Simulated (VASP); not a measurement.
# SnP: X-ray absorption with a core hole

Wanted: the near-edge structure of SnP. The cell has space group I4mm. The start is a cell from a database of measured crystal structures.

Main program and level: VASP 6.6.1; LDA; plane waves and PAW (P, Sn_d, P), in the first sound run; inputs show where later runs differ.

## Step 1: Starting point

The structure is tetragonal, space group I4mm (No. 107). Conventional cell: a = 3.831 Å, b = 3.831 Å, c = 5.963 Å, α = 90.00°, β = 90.00°, γ = 90.00°. Nearest to P lie 5 Sn at 2.55 to 2.74 Å. Nearest to Sn lie 5 P at 2.55 to 2.74 Å. Farther neighbours are not listed.

Coordinates:

```xyz
8
Lattice="3.8310 -3.8310 0.0000 -3.8310 -3.8310 0.0000 0.0000 3.8310 -5.9630" Properties=species:S:1:pos:R:3 pbc="T T T"
P    -1.9155   -1.9155   -0.4293
Sn   -1.9155   -1.9155   -2.9815
Sn    0.0000   -3.8310    0.0000
Sn    1.9155   -1.9155   -2.9815
Sn    0.0000    0.0000    0.0000
P     0.0000    0.0000   -3.4108
P     1.9155   -1.9155   -0.4293
P     0.0000   -3.8310   -3.4108
```

## Step 2: Supercell without a hole

The cell without a hole gives, with ICORELEVEL = 1, the Kohn-Sham core levels of the initial state. It is a supercell, which puts a hole 5.4 Å from its nearest image.

INCAR reads:

```
SYSTEM = SnP
PREC = Accurate
ENCUT = 400
EDIFF = 1E-05
NELM = 100
ISMEAR = 0
SIGMA = 0.05
LREAL = .FALSE.
ALGO = Normal
GGA = CA
NBANDS = 47
LWAVE = .FALSE.
LCHARG = .FALSE.
KPAR = 4
NCORE = 2
ICORELEVEL = 1
```

POSCAR reads:

```
SnP
1.0
    3.8310000000     -3.8310000000      0.0000000000
   -3.8310000000     -3.8310000000      0.0000000000
    0.0000000000      3.8310000000     -5.9630000000
P Sn P
1 4 3
Direct
    0.0360000000      0.5360000000      0.0720000000
    0.2500000000      0.7500000000      0.5000000000
    0.5000000000      0.5000000000      0.0000000000
    0.7500000000      0.2500000000      0.5000000000
    0.0000000000      0.0000000000      0.0000000000
    0.2860000000      0.2860000000      0.5720000000
    0.5360000000      0.0360000000      0.0720000000
    0.7860000000      0.7860000000      0.5720000000
```

KPOINTS reads:

```
Automatic mesh
0
Gamma
4 4 3
0 0 0
```

The projector-augmented-wave data sets are P, Sn_d and P (PBE family, release 64).

On the command line:

```console
$ mpirun -np 8 vasp_std
```

The program printed:

```text
[banner, memory and clock lines left out]
running    8 mpi-ranks, on    1 nodes
 distrk:  each k-point on    2 cores,    4 groups
 distr:  one band on    2 cores,    1 groups

 POSCAR found type information on POSCAR P SnP
 POSCAR found :  3 types and       8 ions
|                                                                             |
|               ----> ADVICE to this user running VASP <----                  |
|                                                                             |
|     You enforced a specific xc type in the INCAR file but a different       |
|     [... a line on the potential file left out ...]
|     I HOPE YOU KNOW WHAT YOU ARE DOING!                                     |
|                                                                             |

 LDA part: xc-table for (Slater(with rela. corr.)+CA(PZ))
 , standard interpolation
|                                                                             |
|           W    W    AA    RRRRR   N    N  II  N    N   GGGG   !!!           |
|           W    W   A  A   R    R  NN   N  II  NN   N  G    G  !!!           |
|           W    W  A    A  R    R  N N  N  II  N N  N  G       !!!           |
|           W WW W  AAAAAA  RRRRR   N  N N  II  N  N N  G  GGG   !            |
|           WW  WW  A    A  R   R   N   NN  II  N   NN  G    G                |
|           W    W  A    A  R    R  N    N  II  N    N   GGGG   !!!           |
|                                                                             |
|     Your reciprocal lattice and k-lattice belong to different lattice       |
|     classes:                                                                |
|                                                                             |
|        The reciprocal lattice is body-centered tetragonal,                  |
|        whereas your k-lattice is base-centered monoclinic.                  |
|                                                                             |
|     Results are often still useful ...                                      |
|                                                                             |

 POSCAR, INCAR and KPOINTS ok, starting setup
 FFT: planning ... GRIDC
 FFT: planning ... GRID_SOFT
 FFT: planning ... GRID
 WAVECAR not read
 entering main loop
       N       E                     dE             d eps       ncg     rms          rms(c)
DAV:   1     0.741656923363E+03    0.74166E+03   -0.30378E+04  1678   0.188E+03
DAV:   2     0.761120039248E+02   -0.66554E+03   -0.64720E+03  1598   0.551E+02
DAV:   3    -0.364180928011E+02   -0.11253E+03   -0.10820E+03  1840   0.191E+02
DAV:   4    -0.431800860899E+02   -0.67620E+01   -0.66873E+01  1988   0.483E+01
DAV:   5    -0.433843807322E+02   -0.20429E+00   -0.20395E+00  2250   0.872E+00    0.699E+00
DAV:   6    -0.425774013102E+02    0.80698E+00   -0.18042E+00  2208   0.896E+00    0.407E+00
DAV:   7    -0.425209060042E+02    0.56495E-01   -0.48313E-01  2070   0.309E+00    0.152E+00
DAV:   8    -0.425092748707E+02    0.11631E-01   -0.64312E-02  2168   0.157E+00    0.303E-01
DAV:   9    -0.425080274420E+02    0.12474E-02   -0.74071E-03  2086   0.581E-01    0.925E-02
DAV:  10    -0.425080998230E+02   -0.72381E-04   -0.67828E-04  2178   0.139E-01    0.438E-02
DAV:  11    -0.425081004081E+02   -0.58514E-06   -0.64851E-05  1814   0.697E-02
   1 F= -.42508100E+02 E0= -.42504723E+02  d E =-.675444E-02
```

Elapsed: 6.8 s, on 8 MPI ranks of Intel Xeon Platinum 8559C (Emerald Rapids), shared host; peak memory 1.4 GiB; 49 s of CPU time.

The logs omit lines about the potential files and the build; timing stands in the text.

Parts of OUTCAR (step 2):

```text
ion  position               nearest neighbor table
   1  0.036  0.536  0.072-   2 2.55   5 2.74   3 2.74   3 2.74   5 2.74
   2  0.250  0.750  0.500-   1 2.55   6 2.74   8 2.74   6 2.74   8 2.74
   3  0.500  0.500  0.000-   6 2.55   7 2.74   1 2.74   1 2.74   7 2.74
   4  0.750  0.250  0.500-   7 2.55   8 2.74   6 2.74   6 2.74   8 2.74
   5  0.000  0.000  0.000-   8 2.55   1 2.74   7 2.74   7 2.74   1 2.74
   6  0.286  0.286  0.572-   3 2.55   2 2.74   4 2.74   2 2.74   4 2.74
   7  0.536  0.036  0.072-   4 2.55   3 2.74   5 2.74   3 2.74   5 2.74
   8  0.786  0.786  0.572-   5 2.55   4 2.74   2 2.74   4 2.74   2 2.74

  LATTYP: Found a body centered tetragonal cell.
 ALAT       =     5.4178521575
 C/A-ratio  =     2.2012413136

 Subroutine GETGRP returns: Found  8 space group operations
 (whereof  4 operations were pure point group operations)

The static configuration has the point symmetry C_2v.
 The point group associated with its full space group is C_4v.

 Found     17 irreducible k-points:

   k-points           NKPTS =     17   k-points in BZ     NKDIM =     17   number of bands    NBANDS=     47

   dimension x,y,z NGX =    36 NGY =   36 NGZ =   48
   dimension x,y,z NGXF=    72 NGYF=   72 NGZF=   96

   ENCUT  =  400.0 eV  29.40 Ry    5.42 a.u.   8.84  8.84 11.56*2*pi/ulx,y,z

   NELECT =      76.0000    total number of electrons

 k-points in reciprocal lattice and weights: Automatic mesh
   0.00000000  0.00000000  0.00000000       0.021
   0.25000000  0.00000000  0.00000000       0.083
   0.50000000  0.00000000  0.00000000       0.042
   0.25000000  0.25000000  0.00000000       0.042
   0.50000000  0.25000000  0.00000000       0.083
  -0.25000000  0.25000000  0.00000000       0.042
   0.50000000  0.50000000  0.00000000       0.021
   0.00000000  0.00000000  0.33333333       0.042
   0.25000000  0.00000000  0.33333333       0.083
[...]
-0.25000000  0.50000000  0.33333333       0.083
  -0.25000000 -0.25000000  0.33333333       0.042

 the core state eigenenergies are
   1-  1s  -2070.4034  2s   -160.5966  2p   -111.0683
   2-  1s -28995.4975  2s  -4366.9734  2p  -3918.5982  3s   -833.1144  3p   -686.6625
       3d   -461.3862  4s   -121.8705  4p    -77.6306
   3-  1s -28995.4965  2s  -4366.9724  2p  -3918.5972  3s   -833.1135  3p   -686.6617
       3d   -461.3854  4s   -121.8700  4p    -77.6300
   4-  1s -28995.4975  2s  -4366.9734  2p  -3918.5982  3s   -833.1144  3p   -686.6625
       3d   -461.3862  4s   -121.8705  4p    -77.6306
   5-  1s -28995.4965  2s  -4366.9724  2p  -3918.5972  3s   -833.1135  3p   -686.6617
       3d   -461.3854  4s   -121.8700  4p    -77.6300
   6-  1s  -2070.4036  2s   -160.5968  2p   -111.0686
   7-  1s  -2070.4034  2s   -160.5966  2p   -111.0683
   8-  1s  -2070.4036  2s   -160.5968  2p   -111.0686

 E-fermi :   7.7982

 k-point     1 :       0.0000    0.0000    0.0000
  band No.  band energies     occupation
    ...
     36       6.1891      2.00000
     37       6.1891      2.00000
     38       6.5435      2.00000
     39       7.2045      2.00000
     40       7.2045      2.00000
     41      10.3343      0.00000
     42      10.3343      0.00000
     43      10.4169      0.00000
     44      11.7451      0.00000
     45      12.2312      0.00000
    ...

 k-point     2 :       0.2500    0.0000    0.0000
  band No.  band energies     occupation
    ...
     35       5.5784      2.00000
     36       6.2131      2.00000
     37       6.2637      2.00000
     38       6.8947      2.00000
     39       6.9147      2.00000
     40       8.4432      0.00000
     41      10.1366      0.00000
     42      10.7355      0.00000
     43      10.8906      0.00000
     44      11.3820      0.00000
    ...

 k-point     3 :       0.5000    0.0000    0.0000
  band No.  band energies     occupation
    ...
     34       4.2989      2.00000
     35       5.7240      2.00000
     36       5.7240      2.00000
     37       7.7323      1.93754
     38       7.7323      1.93753
     39       8.3141      0.00000
     40       8.3141      0.00000
     41      10.1949      0.00000
     42      10.1949      0.00000
     43      10.5720      0.00000
    ...

  Total       -1.4434409     -1.4434409     -0.6330653      0.0000000      0.0000000      0.0000000
  in kB      -13.2126671    -13.2126671     -5.7948202      0.0000000      0.0000000      0.0000000
  external PRESSURE =     -10.7400515 kB  Pullay stress =       0.0000000 kB

  energy-cutoff  :      400.00
  volume of cell :      175.03
      direct lattice vectors                 reciprocal lattice vectors
     3.831000000 -3.831000000  0.000000000     0.130514226 -0.130514226 -0.083850411
    -3.831000000 -3.831000000  0.000000000    -0.130514226 -0.130514226 -0.083850411
     0.000000000  3.831000000 -5.963000000     0.000000000  0.000000000 -0.167700822

 POSITION                                       TOTAL-FORCE (eV/Angst)
 -----------------------------------------------------------------------------------
     -1.91550     -1.91550     -0.42934         0.000000      0.000000      0.364952
     -1.91550     -1.91550     -2.98150         0.000000     -0.000000     -0.365014
      0.00000     -3.83100      0.00000         0.000000     -0.000000     -0.364920
      1.91550     -1.91550     -2.98150         0.000000      0.000000     -0.365000
      0.00000      0.00000      0.00000         0.000000     -0.000000     -0.364920
      0.00000      0.00000     -3.41084         0.000000     -0.000000      0.364972
      1.91550     -1.91550     -0.42934         0.000000      0.000000      0.364958
      0.00000     -3.83100     -3.41084         0.000000     -0.000000      0.364972
 -----------------------------------------------------------------------------------
    total drift:                                0.000000     -0.000011      0.000057

  FREE ENERGIE OF THE ION-ELECTRON SYSTEM (eV)
  ---------------------------------------------------
  free  energy   TOTEN  =       -42.5081004081 eV

  energy  without entropy=      -42.5013459640  energy(sigma->0) =      -42.50472319

[... 3 further parts left out ...]
```

The k-mesh is coarse for a metal. These are scalar-relativistic Kohn-Sham levels of the ground state, with no core hole, so they are not binding energies. The PAW data sets were made with PBE, though LDA sets exist; this is a small mismatch.

Numbers from this step:

```
free energy (TOTEN)     : -42.51 eV
energy at zero smearing : -42.50 eV
Fermi energy            : 7.798 eV
pressure                : -1.074 GPa
```

The two shallowest core shells, for the first atom of each element alone. Core levels, by row:

```
atom  shell  level below the Fermi level (eV)
  P1     2s                             168.4
  P1     2p                             118.9
 Sn2     4s                             129.7
 Sn2     4p                             85.43
```

(Continued in part 2 of 2.)

[Lines on the potential files, build, host, timing and source positions are cut from VASP's logs without a mark.]

[Logs are printed without paths, hosts, clocks, repeated set-up lines and the standing remarks that a program may print on its own settings, such as how far it seeks lower states.]

[Hosts, paths, dates, database ids (printed as entryN), source tags and the programs' standing remarks are cut or masked in the printed files.]
